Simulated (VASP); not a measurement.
# GePbS2 (Amm2) in VASP: single point with RPBE

Aim: the single point of GePbS2 with RPBE.

All numbers are computed with VASP 6.6.1; they aren't measurements. Logs are shortened: lines on timing, memory, paths and dates and some standing lists are left out, and cuts for length are marked.

## Step 1: The cell of the first run

The structure is orthorhombic, space group Amm2 (No. 38). Conventional cell: a = 4.159 Å, b = 4.150 Å, c = 14.591 Å, α = 90.00°, β = 90.00°, γ = 90.00°. Within 3.5 Å of Pb (site symmetry mm2) lie 5 S at 2.69 to 2.95 Å. Ge (site symmetry mm2) has 5 S at 2.37 to 2.94 Å within 3.1 Å. S (site symmetry mm2) has 1 Ge at 2.37 Å and 4 Pb at 2.95 Å within 3.1 Å. Within 3.5 Å of S (site symmetry mm2) lie 1 Pb at 2.69 Å and 4 Ge at 2.94 Å.

## Step 2: Single point, RPBE

INCAR reads:

```
ALGO = Normal
EDIFF = 1E-7
ENCUT = 520
GGA = RP
ISIF = 2
ISMEAR = -1
LASPH = T
LCHARG = F
LREAL = F
LWAVE = F
NBANDS = 28
NELM = 80
PREC = Accurate
SIGMA = 0.05
```

KPOINTS reads:

```
k-points
0
Gamma
  6 6 6
```

POSCAR reads:

```
GePbS2
1.0
    2.0749040788     -7.2953976541      0.0000000000
    2.0749040788      7.2953976541      0.0000000000
    0.0000000000      0.0000000000      4.1589417859
Pb Ge S
1 1 2
Direct
    0.8464606028      0.1535393972      0.7500000000
    0.1642307638      0.8357692362      0.2500000000
    0.3270017196      0.6729982804      0.2500000000
    0.6623069139      0.3376930861      0.7500000000
```

Potentials or basis: VASP PAW PBE potentials, release 64 (Pb_d, Ge_d, S).

On the command line:

```bash
$ cat potpaw_PBE.64/Pb_d/POTCAR potpaw_PBE.64/Ge_d/POTCAR potpaw_PBE.64/S/POTCAR > POTCAR
$ mpirun -np 1 vasp_std > vasp.out
```

OUTCAR:

```text
EDIFF = 1E-7
   ENCUT = 520
   GGA = RP
   ISIF = 2
   ISMEAR = -1
   LASPH = T
   LREAL = F
   NELM = 80
   PREC = Accurate

 ion  position               nearest neighbor table
   1  0.846  0.154  0.750-   4 2.69   3 2.95   3 2.95   3 2.95   3 2.95
   2  0.164  0.836  0.250-   3 2.37
   3  0.327  0.673  0.250-   2 2.37   1 2.95   1 2.95   1 2.95   1 2.95
   4  0.662  0.338  0.750-   1 2.69

  LATTYP: Found a base centered orthorhombic cell.
 ALAT       =     4.1498081576
 B/A-ratio  =     3.5160168263
 C/A-ratio  =     1.0022009760

  Lattice vectors:

 A1 = (   2.0749040788,  -7.2953976541,   0.0000000000)
 A2 = (   2.0749040788,   7.2953976541,   0.0000000000)
 A3 = (   0.0000000000,   0.0000000000,   4.1589417859)

Analysis of symmetry for initial positions (statically):
=====================================================================
 Subroutine PRICEL returns:
 Original cell was already a primitive cell.

 Routine SETGRP: Setting up the symmetry group for a
 base centered orthorhombic supercell.

 Subroutine GETGRP returns: Found  4 space group operations
 (whereof  2 operations were pure point group operations)
 out of a pool of  8 trial point group operations.

The static configuration has the point symmetry C_1h.
 The point group associated with its full space group is C_2v.

Analysis of symmetry for dynamics (positions and initial velocities):
=====================================================================
 Subroutine PRICEL returns:
 Original cell was already a primitive cell.

 Routine SETGRP: Setting up the symmetry group for a
 base centered orthorhombic supercell.

 Subroutine GETGRP returns: Found  4 space group operations
 (whereof  2 operations were pure point group operations)
 out of a pool of  8 trial point group operations.

The dynamic configuration has the point symmetry C_1h.
 The point group associated with its full space group is C_2v.

 Subroutine INISYM returns: Found  4 space group operations
 (whereof  2 operations are pure point group operations),
 and found     1 'primitive' translations

----------------------------------------------------------------------------------------

                                     Primitive cell

  volume of cell :     125.9099

  direct lattice vectors                    reciprocal lattice vectors
     2.074904079 -7.295397654  0.000000000     0.240974995 -0.068536360  0.000000000
     2.074904079  7.295397654  0.000000000     0.240974995  0.068536360  0.000000000
     0.000000000  0.000000000  4.158941786     0.000000000  0.000000000  0.240445780

  length of vectors
     7.584725036  7.584725036  4.158941786     0.250531796  0.250531796  0.240445780

  position of ions in fractional coordinates (direct lattice)
     0.846460603  0.153539397  0.750000000
     0.164230764  0.835769236  0.250000000
     0.327001720  0.672998280  0.250000000
     0.662306914  0.337693086  0.750000000

  ion indices of the primitive-cell ions
   primitive index   ion index
                 1           1
                 2           2
                 3           3
                 4           4

----------------------------------------------------------------------------------------

 KPOINTS: k-points

Automatic generation of k-mesh.
 Grid dimensions read from file:
 generate k-points for:    6    6    6

 Generating k-lattice:

  Cartesian coordinates                     Fractional coordinates (reciprocal lattice)
     0.040162499 -0.011422727  0.000000000     0.166666667 -0.000000000  0.000000000
     0.040162499  0.011422727  0.000000000    -0.000000000  0.166666667  0.000000000
     0.000000000  0.000000000  0.040074297     0.000000000  0.000000000  0.166666667

  Length of vectors
     0.041755299  0.041755299  0.040074297

  Shift w.r.t. Gamma in fractional coordinates (k-lattice)
     0.000000000  0.000000000  0.000000000

 Subroutine IBZKPT returns following result:
 ===========================================

 Found     52 irreducible k-points:

 Following reciprocal coordinates:
            Coordinates               Weight
  0.000000  0.000000  0.000000      1.000000
  0.166667 -0.000000  0.000000      4.000000
  0.333333  0.000000  0.000000      4.000000
  0.500000  0.000000  0.000000      2.000000
  0.166667  0.166667  0.000000      2.000000
  0.333333  0.166667  0.000000      4.000000
[... 16 lines left out ...]
  0.333333  0.333333  0.166667      4.000000
  0.500000  0.333333  0.166667      8.000000
 [... further k-points ...]
   k-points           NKPTS =     52   k-points in BZ     NKDIM =     52   number of bands    NBANDS=     28
   number of dos      NEDOS =    301   number of ions     NIONS =      4
   total plane-waves  NPLWV = 100352
   dimension x,y,z NGX =    56 NGY =   56 NGZ =   32
   dimension x,y,z NGXF=   112 NGYF=  112 NGZF=   64
   ions per type =               1   1   2
   NGX,Y,Z   is equivalent  to a cutoff of  12.27, 12.27, 12.79 a.u.
   NGXF,Y,Z  is equivalent  to a cutoff of  24.55, 24.55, 25.58 a.u.
 SYSTEM =  unknown system
   PREC   = accura    normal or accurate (medium, high low for compatibility)
   ISTART =      0    job   : 0-new  1-cont  2-samecut
   ICHARG =      2    charge: 1-file 2-atom 10-const
   ISPIN  =      1    spin polarized calculation?
   LNONCOLLINEAR =      F non collinear calculations
   LSORBIT =      F    spin-orbit coupling
   LASPH  =      T    aspherical Exc in radial PAW
   ENCUT  =  520.0 eV  38.22 Ry    6.18 a.u.  14.10 14.10  7.73*2*pi/ulx,y,z
   NELM   =     80;   NELMIN=  2; NELMDL= -5     # of ELM steps
   EDIFF  = 0.1E-06   stopping-criterion for ELM
   LREAL  =      F    real-space projection
   EDIFFG = 0.1E-05   stopping-criterion for IOM
   NSW    =      0    number of steps for IOM
   IBRION =     -1    ionic relax: 0-MD 1-quasi-New 2-CG
   NFREE  =      0    steps in history (QN), initial steepest desc. (CG)
   ISIF   =      2    stress and relaxation
   ISYM   =      2    0-nonsym 1-usesym 2-fastsym
   POTIM  = 0.5000    time-step for ionic-motion
   TEBEG  =    0.0;   TEEND  =   0.0 temperature during run
   PSTRESS=    0.0 pullay stress
   NELECT =      40.0000    total number of electrons
   NUPDOWN=      -1.0000    fix difference up-down
   EMIN   =  10.00;   EMAX   =-10.00  energy-range for DOS
   EFERMI =   0.00;   METHOD = LEGACY
   ISMEAR =    -1;   SIGMA  =   0.05  broadening in eV -4-tet -1-fermi 0-gaus
   EFERMI_NEDOS =   21; number of points for ismear=-14 and -15
   IALGO  =     38    algorithm
   IMIX   =      4    mixing-type and parameters
     AMIX     =   0.40;   BMIX     =  1.00
     AMIX_MAG =   1.60;   BMIX_MAG =  1.00
  volume/ion in A,a.u.               =      31.48       212.42
  Fermi-wavevector in a.u.,A,eV,Ry     =   1.117056  2.110929 16.977537  1.247814
  Thomas-Fermi vector in A             =   2.253675
   LORBIT       =      0    0 simple, 1 ext, 2 COOP (PROOUT), +10 PAW based schemes
   GGA     = RP    functional components
   LHFCALC =     F    Hartree Fock is set to
   AEXX    =    0.0000 exact exchange contribution
   IVDW    =     0    specifies the selected vdW correction
   LEPSILON=     F    determine dielectric tensor
   LRPA    =     F    only Hartree local field effects (RPA)
 non-spin polarized calculation
  energy-cutoff  :      520.00
  volume of cell :      125.91
 maximum number of plane-waves:      3420
   NGX = 29   NGY = 29   NGZ = 15

 number of electron      40.0000011 magnetization

 Free energy of the ion-electron system (eV)
  ---------------------------------------------------
  ext. energy  EPLUGINS =         0.00000000
  ---------------------------------------------------
  free energy    TOTEN  =       -16.36214075 eV

  energy without entropy =      -16.36214073  energy(sigma->0) =      -16.36214074

 E-fermi :   3.3374     XC(G=0):  -7.9335

 val. band max:        2.5425295322   @ k =   0.0000   0.0000   0.5000
 cond. band min:       4.0144814488   @ k =   0.5000   0.5000   0.0000
 fundamental gap:      1.4719519166
 Fermi energy:         3.3373626107

 k-point     1 :       0.0000    0.0000    0.0000
  band No.  band energies     occupation
      1     -21.7814      2.00000
      2     -21.7752      2.00000
      3     -21.7209      2.00000
      4     -21.7208      2.00000
      5     -21.7205      2.00000
      6     -13.9591      2.00000
[... 20 lines left out ...]
     27       8.6291      0.00000
     28       9.2156      0.00000

 k-point     2 :       0.1667   -0.0000    0.0000
  band No.  band energies     occupation
      1     -21.7809      2.00000
      2     -21.7756      2.00000
      3     -21.7211      2.00000
      4     -21.7208      2.00000
      5     -21.7202      2.00000
      6     -13.9520      2.00000
[... 20 lines left out ...]
     27       8.5556      0.00000
     28       9.3732      0.00000

 k-point     3 :       0.3333    0.0000    0.0000
  band No.  band energies     occupation
      1     -21.7798      2.00000
      2     -21.7762      2.00000
      3     -21.7215      2.00000
      4     -21.7208      2.00000
      5     -21.7196      2.00000
      6     -13.9431      2.00000
[... 20 lines left out ...]
     27       9.3190      0.00000
     28      10.3911      0.00000

 k-point     4 :       0.5000    0.0000    0.0000
  band No.  band energies     occupation
      1     -21.7793      2.00000
      2     -21.7765      2.00000
      3     -21.7217      2.00000
      4     -21.7208      2.00000
      5     -21.7193      2.00000
      6     -13.9417      2.00000
[... 20 lines left out ...]
     27       9.5378      0.00000
     28      11.6936      0.00000

 k-point     5 :       0.1667    0.1667    0.0000
  band No.  band energies     occupation
      1     -21.7798      2.00000
      2     -21.7762      2.00000
      3     -21.7215      2.00000
      4     -21.7208      2.00000
      5     -21.7196      2.00000
      6     -13.9431      2.00000
[... 20 lines left out ...]
     27       8.9841      0.00000
     28      10.3732      0.00000

 k-point     6 :       0.3333    0.1667    0.0000
  band No.  band energies     occupation
      1     -21.7793      2.00000
      2     -21.7765      2.00000
      3     -21.7217      2.00000
      4     -21.7208      2.00000
      5     -21.7193      2.00000
      6     -13.9417      2.00000
[... 463 lines left out ...]
      5     -21.7199      2.00000
      6     -13.9403      2.00000
[... 20 lines left out ...]
     27       9.5852      0.00000
     28       9.8735      0.00000

 k-point    22 :      -0.1667    0.1667    0.1667
  band No.  band energies     occupation
      1     -21.7809      2.00000
      2     -21.7756      2.00000
      3     -21.7210      2.00000
      4     -21.7209      2.00000
      5     -21.7202      2.00000
      6     -13.9526      2.00000
[... 20 lines left out ...]
     27       8.5747      0.00000
     28       9.6950      0.00000

 k-point    23 :       0.3333    0.3333    0.1667
  band No.  band energies     occupation
      1     -21.7793      2.00000
      2     -21.7766      2.00000
      3     -21.7215      2.00000
      4     -21.7210      2.00000
      5     -21.7194      2.00000
      6     -13.9577      2.00000
[... 20 lines left out ...]
     27       9.2331      0.00000
     28      11.0653      0.00000

 k-point    24 :       0.5000    0.3333    0.1667
  band No.  band energies     occupation
      1     -21.7804      2.00000
      2     -21.7759      2.00000
      3     -21.7211      2.00000
      4     -21.7210      2.00000
      5     -21.7199      2.00000
      6     -13.9403      2.00000
[... 20 lines left out ...]
     27       9.5859      0.00000
     28       9.9374      0.00000

 [... further k-points ...]
[... 5 lines left out ...]
  --------------------------------------------------------------------------------------
  -------------------------------------------------------------------------------------
  Total       -0.0472478     -0.0838335     -0.0467452      0.0000000      0.0000000      0.0000000
  in kB       -0.6012188     -1.0667639     -0.5948232      0.0000000      0.0000000      0.0000000
  external PRESSURE =      -0.7542686 kB  Pullay stress =       0.0000000 kB

 VOLUME and BASIS-vectors are now :
 -----------------------------------------------------------------------------
  energy-cutoff  :      520.00
  volume of cell :      125.91
      direct lattice vectors                 reciprocal lattice vectors
     2.074904079 -7.295397654  0.000000000     0.240974995 -0.068536360  0.000000000
     2.074904079  7.295397654  0.000000000     0.240974995  0.068536360  0.000000000
     0.000000000  0.000000000  4.158941786     0.000000000  0.000000000  0.240445780

 POSITION                                       TOTAL-FORCE (eV/Angst)
 -----------------------------------------------------------------------------------
      2.07490     -5.05514      3.11921         0.000000      0.014446      0.000000
      2.07490      4.89914      1.03974         0.000000     -0.016436      0.000000
      2.07490      2.52418      1.03974         0.000000      0.005119      0.000000
      2.07490     -2.36819      3.11921         0.000000     -0.003129      0.000000
 -----------------------------------------------------------------------------------
    total drift:                               -0.000000     -0.001928      0.000000

  FREE ENERGIE OF THE ION-ELECTRON SYSTEM (eV)
  ---------------------------------------------------
  free  energy   TOTEN  =       -16.3621407498 eV

  energy  without entropy=      -16.3621407281  energy(sigma->0) =      -16.36214074
```

Wall time 4 min (1 thread of Intel Xeon Platinum 8488C (Sapphire Rapids), shared host); peak memory 0.41 GiB.

What came out:

```
Free energy            : -16.3621 eV
Pressure               : -0.1 GPa
Largest force          : 0.016 eV/Å
Band gap on the k mesh : 1.47 eV, indirect (least direct gap 1.85 eV)
```

Forces in eV/Å, atoms in the order of the input:
```
Pb   0.000  0.014  0.000
Ge   0.000 -0.016  0.000
S    0.000  0.005  0.000
S    0.000 -0.003  0.000
```

Caveat: the PAW data sets were made with another functional, which shifts forces and pressure a little; spin-orbit coupling is left out, which moves the levels of the heavy elements. A k mesh can miss the band edges.
